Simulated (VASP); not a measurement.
# IrWC2 (R-3m) in VASP: single point with PBEsol

Aim: the single point of IrWC2 with PBEsol.

Everything below comes from runs of VASP 6.6.1. Logs are shortened: lines on timing, memory, paths and dates and some standing lists are left out, and cuts for length are marked.

### Step 1. The cell of the first run

It takes space group R-3m (No. 166, trigonal). The conventional cell has a = 2.996 Å, b = 2.996 Å, c = 14.527 Å, α = 90.00°, β = 90.00°, γ = 120.00°. Ir (site symmetry -3m) has 6 C at 2.19 Å and 6 W at 2.98 Å and 6 Ir at 3.00 Å within 3.0 Å. W (site symmetry -3m) has 6 C at 2.03 Å within 2.7 Å. Within 2.8 Å of C (site symmetry 3m) lie 3 W at 2.03 Å and 3 Ir at 2.19 Å and 3 C at 2.75 Å.

### Step 2. Single point, PBEsol (Hf replaced by Ir, lengths x 0.958, strained)

Contents of INCAR:

```
SYSTEM = IrWC2
ALGO = Normal
EDIFF = 1E-6
ENCUT = 520
GGA = PS
ISIF = 2
ISMEAR = 0
LASPH = .True.
LCHARG = .True.
LELF = .True.
LREAL = .False.
LVHAR = .True.
LWAVE = .False.
NBANDS = 24
NELM = 100
PREC = Accurate
SIGMA = 0.1
```

Contents of KPOINTS:

```
k-points
0
Gamma
  18 18 18
  0 0 0
```

Contents of POSCAR:

```
IrWC2
1.0
    1.4979960540      0.8648684250      4.8424290297
   -1.4979960540      0.8648684250      4.8424290297
    0.0000000000     -1.7297368500      4.8424290297
Ir W C
1 1 2
Direct
    0.0000000000      0.0000000000      0.0000000000
    0.5000000000      0.5000000000      0.5000000000
    0.2403263561      0.2403263561      0.2403263561
    0.7596736439      0.7596736439      0.7596736439
```

Potentials or basis: VASP PAW PBE potentials, release 64 (Ir, W_sv, C).

The run is started by

```sh
$ cat potpaw_PBE.64/Ir/POTCAR potpaw_PBE.64/W_sv/POTCAR potpaw_PBE.64/C/POTCAR > POTCAR
$ mpirun -np 1 vasp_std > vasp.out
```

OUTCAR:

```text
SYSTEM = IrWC2
   EDIFF = 1E-6
   ENCUT = 520
   GGA = PS
   ISIF = 2
   ISMEAR = 0
   LASPH = .True.
   LREAL = .False.
   NELM = 100
   PREC = Accurate

 ion  position               nearest neighbor table
   1  0.000  0.000  0.000-   4 2.19   3 2.19   4 2.19   4 2.19   3 2.19   3 2.19   2 2.98   2 2.98
                             2 2.98   2 2.98   2 2.98   2 2.98
   2  0.500  0.500  0.500-   3 2.03   4 2.03   3 2.03   3 2.03   4 2.03   4 2.03   1 2.98   1 2.98
                             1 2.98   1 2.98   1 2.98   1 2.98
   3  0.240  0.240  0.240-   2 2.03   2 2.03   2 2.03   1 2.19   1 2.19   1 2.19
   4  0.760  0.760  0.760-   2 2.03   2 2.03   2 2.03   1 2.19   1 2.19   1 2.19

  LATTYP: Found a trigonal (rhomboedric) cell.
 ALAT       =     5.1420918387
 COS(alpha) =     0.8302648938

  Lattice vectors:

 A1 = (   1.4979960540,   0.8648684250,   4.8424290297)
 A2 = (  -1.4979960540,   0.8648684250,   4.8424290297)
 A3 = (   0.0000000000,  -1.7297368500,   4.8424290297)

Analysis of symmetry for initial positions (statically):
=====================================================================
 Subroutine PRICEL returns:
 Original cell was already a primitive cell.

 Routine SETGRP: Setting up the symmetry group for a
 trigonal (rhombohedral) supercell.

 Subroutine GETGRP returns: Found 12 space group operations
 (whereof 12 operations were pure point group operations)
 out of a pool of 12 trial point group operations.

The static configuration has the point symmetry D_3d.

Analysis of symmetry for dynamics (positions and initial velocities):
=====================================================================
 Subroutine PRICEL returns:
 Original cell was already a primitive cell.

 Routine SETGRP: Setting up the symmetry group for a
 trigonal (rhombohedral) supercell.

 Subroutine GETGRP returns: Found 12 space group operations
 (whereof 12 operations were pure point group operations)
 out of a pool of 12 trial point group operations.

The dynamic configuration has the point symmetry D_3d.

 Subroutine INISYM returns: Found 12 space group operations
 (whereof 12 operations are pure point group operations),
 and found     1 'primitive' translations

----------------------------------------------------------------------------------------

                                     Primitive cell
[... 93 lines left out ...]
   ENCUT  =  520.0 eV  38.22 Ry    6.18 a.u.   9.56  9.56  9.56*2*pi/ulx,y,z
   NELM   =    100;   NELMIN=  2; NELMDL= -5     # of ELM steps
   EDIFF  = 0.1E-05   stopping-criterion for ELM
   LREAL  =      F    real-space projection
   EDIFFG = 0.1E-04   stopping-criterion for IOM
   NSW    =      0    number of steps for IOM
   IBRION =     -1    ionic relax: 0-MD 1-quasi-New 2-CG
   NFREE  =      0    steps in history (QN), initial steepest desc. (CG)
   ISIF   =      2    stress and relaxation
   ISYM   =      2    0-nonsym 1-usesym 2-fastsym
   POTIM  = 0.5000    time-step for ionic-motion
   TEBEG  =    0.0;   TEEND  =   0.0 temperature during run
   PSTRESS=    0.0 pullay stress
   NELECT =      31.0000    total number of electrons
   NUPDOWN=      -1.0000    fix difference up-down
   EMIN   =  10.00;   EMAX   =-10.00  energy-range for DOS
   EFERMI =   0.00;   METHOD = LEGACY
   ISMEAR =     0;   SIGMA  =   0.10  broadening in eV -4-tet -1-fermi 0-gaus
   EFERMI_NEDOS =   21; number of points for ismear=-14 and -15
   IALGO  =     38    algorithm
   IMIX   =      4    mixing-type and parameters
     AMIX     =   0.40;   BMIX     =  1.00
     AMIX_MAG =   1.60;   BMIX_MAG =  1.00
  volume/ion in A,a.u.               =       9.41        63.51
  Fermi-wavevector in a.u.,A,eV,Ry     =   1.534512  2.899807 32.038011  2.354727
  Thomas-Fermi vector in A             =   2.641430
   LORBIT       =      0    0 simple, 1 ext, 2 COOP (PROOUT), +10 PAW based schemes
   GGA     = PS    functional components
   LHFCALC =     F    Hartree Fock is set to
   AEXX    =    0.0000 exact exchange contribution
   IVDW    =     0    specifies the selected vdW correction
   LEPSILON=     F    determine dielectric tensor
   LRPA    =     F    only Hartree local field effects (RPA)
 non-spin polarized calculation
 Gauss-broadening in eV      SIGMA  =   0.10
  energy-cutoff  :      520.00
  volume of cell :       37.64
 maximum number of plane-waves:      1037
   NGX = 19   NGY = 19   NGZ = 19

 number of electron      31.0000001 magnetization

 Free energy of the ion-electron system (eV)
  ---------------------------------------------------
  ext. energy  EPLUGINS =         0.00000000
  ---------------------------------------------------
  free energy    TOTEN  =       -38.54805901 eV

  energy without entropy =      -38.53674482  energy(sigma->0) =      -38.54240191

 E-fermi :  12.8723     XC(G=0): -14.3433

 val. band max:       12.8722433995   @ k =   0.1111   0.1111   0.0556
 cond. band min:      12.8727835172   @ k =  -0.3889   0.1667   0.0556
 fundamental gap:      0.0005401177
 Fermi energy:        12.8723335520

 k-point     1 :       0.0000    0.0000    0.0000
  band No.  band energies     occupation
      1     -62.3529      2.00000
      2     -26.8460      2.00000
      3     -26.5050      2.00000
      4     -26.5050      2.00000
      5      -4.0459      2.00000
      6       1.4232      2.00000
[... 637 lines left out ...]
     23      21.8436      0.00000
     24      23.2320      0.00000

 [... further k-points ...]

------------------------ aborting loop because EDIFF is reached ----------------------------------------

  FORCE on cell =-STRESS in cart. coord.  units (eV):
  Direction    XX          YY          ZZ          XY          YZ          ZX
  --------------------------------------------------------------------------------------
  -------------------------------------------------------------------------------------
  Total       13.8562086     13.8562086      7.1804737      0.0000000     -0.0000000      0.0000000
  in kB      589.7660491    589.7660491    305.6247011      0.0000000     -0.0000000      0.0000000
  external PRESSURE =     495.0522664 kB  Pullay stress =       0.0000000 kB

 VOLUME and BASIS-vectors are now :
 -----------------------------------------------------------------------------
  energy-cutoff  :      520.00
  volume of cell :       37.64
      direct lattice vectors                 reciprocal lattice vectors
     1.497996054  0.864868425  4.842429030     0.333779250  0.192707540  0.068835977
    -1.497996054  0.864868425  4.842429030    -0.333779250  0.192707540  0.068835977
     0.000000000 -1.729736850  4.842429030     0.000000000 -0.385415080  0.068835977

 POSITION                                       TOTAL-FORCE (eV/Angst)
 -----------------------------------------------------------------------------------
      0.00000      0.00000      0.00000         0.000000      0.000000      0.000000
      0.00000      0.00000      7.26364        -0.000000     -0.000000      0.000000
      0.00000      0.00000      3.49129         0.000000     -0.000000      3.770075
      0.00000      0.00000     11.03600         0.000000      0.000000     -3.770075
 -----------------------------------------------------------------------------------
    total drift:                               -0.000000      0.000000      0.000000

  FREE ENERGIE OF THE ION-ELECTRON SYSTEM (eV)
  ---------------------------------------------------
  free  energy   TOTEN  =       -38.5480590086 eV

  energy  without entropy=      -38.5367448177  energy(sigma->0) =      -38.54240191
```

OSZICAR:

```text
N       E                     dE             d eps       ncg     rms          rms(c)
DAV:   1     0.288720930317E+03    0.28872E+03   -0.15936E+04 28608   0.138E+03
DAV:   2    -0.277432426195E+02   -0.31646E+03   -0.29708E+03 29872   0.421E+02
DAV:   3    -0.439865088954E+02   -0.16243E+02   -0.15465E+02 35792   0.931E+01
DAV:   4    -0.443350978957E+02   -0.34859E+00   -0.34786E+00 30544   0.145E+01
DAV:   5    -0.443424359170E+02   -0.73380E-02   -0.73359E-02 35840   0.205E+00    0.529E+01
DAV:   6    -0.398422915857E+02    0.45001E+01   -0.24611E+01 42144   0.452E+01    0.241E+01
DAV:   7    -0.396107139800E+02    0.23158E+00   -0.10828E+01 40048   0.384E+01    0.118E+01
DAV:   8    -0.387201264879E+02    0.89059E+00   -0.52817E+00 39744   0.205E+01    0.787E+00
DAV:   9    -0.385491025896E+02    0.17102E+00   -0.39699E-01 38120   0.641E+00    0.953E-01
DAV:  10    -0.385480723435E+02    0.10302E-02   -0.18329E-02 33944   0.109E+00    0.469E-01
DAV:  11    -0.385480814589E+02   -0.91154E-05   -0.87493E-04 34816   0.233E-01    0.967E-02
DAV:  12    -0.385480674464E+02    0.14013E-04   -0.13328E-04 42792   0.102E-01    0.212E-02
DAV:  13    -0.385480592761E+02    0.81702E-05   -0.41569E-05 36824   0.529E-02    0.886E-03
DAV:  14    -0.385480590086E+02    0.26756E-06   -0.34889E-06 28480   0.166E-02
   1 F= -.38548059E+02 E0= -.38542402E+02  d E =-.113142E-01
```

It took 23 min on 1 thread of Intel Xeon Platinum 8259CL at 2.50GHz (Skylake/Cascade Lake), shared host; peak memory 0.68 GiB.

What came out:

```yaml
Free_energy: -38.5481 eV
Pressure: 49.5 GPa
Largest_force: 3.770 eV/Å
Band_gap_on_the_k_mesh: zero (an odd number of electrons rules out a gap without spin polarisation)
```

Forces in eV/Å, atoms in the order of the input:
```
Ir   0.000  0.000  0.000
W    0.000  0.000  0.000
C    0.000  0.000  3.770
C    0.000  0.000 -3.770
```

Stress tensor (GPa, compression positive):
```
58.98  0.00  0.00
 0.00 58.98  0.00
 0.00  0.00 30.56
```

Levels at points of the mesh, in eV from the Fermi level:
| k point | band 11 | band 12 | band 13 | band 14 | band 15 | band 16 | band 17 | band 18 | band 19 | band 20 |
| --- | --- | --- | --- | --- | --- | --- | --- | --- | --- | --- |
| (0.00, 0.00, 0.00) | -4.27 | -4.27 | -2.71 | -2.71 | -1.22 | -1.12 | -1.12 | 0.12 | 0.12 | 2.23 |
| (0.50, 0.00, 0.00) | -6.21 | -6.09 | -3.44 | -1.10 | -0.88 | -0.01 | 1.58 | 2.24 | 2.25 | 3.85 |
| (0.50, 0.50, 0.00) | -6.17 | -2.79 | -2.67 | -1.17 | -0.97 | -0.85 | 0.78 | 1.90 | 2.36 | 3.95 |
| (0.50, 0.50, 0.50) | -5.93 | -5.93 | -3.32 | -3.32 | -1.93 | -1.26 | -1.26 | 1.33 | 2.58 | 2.58 |

Caveat: the cell differs from its parent crystal (Hf replaced by Ir, lengths x 0.958, strained); the pressure is far from zero, so the cell isn’t at rest at this level; the potentials were made for another functional, which shifts forces and pressure; spin-orbit coupling is left out, which moves the levels of the heavy elements.
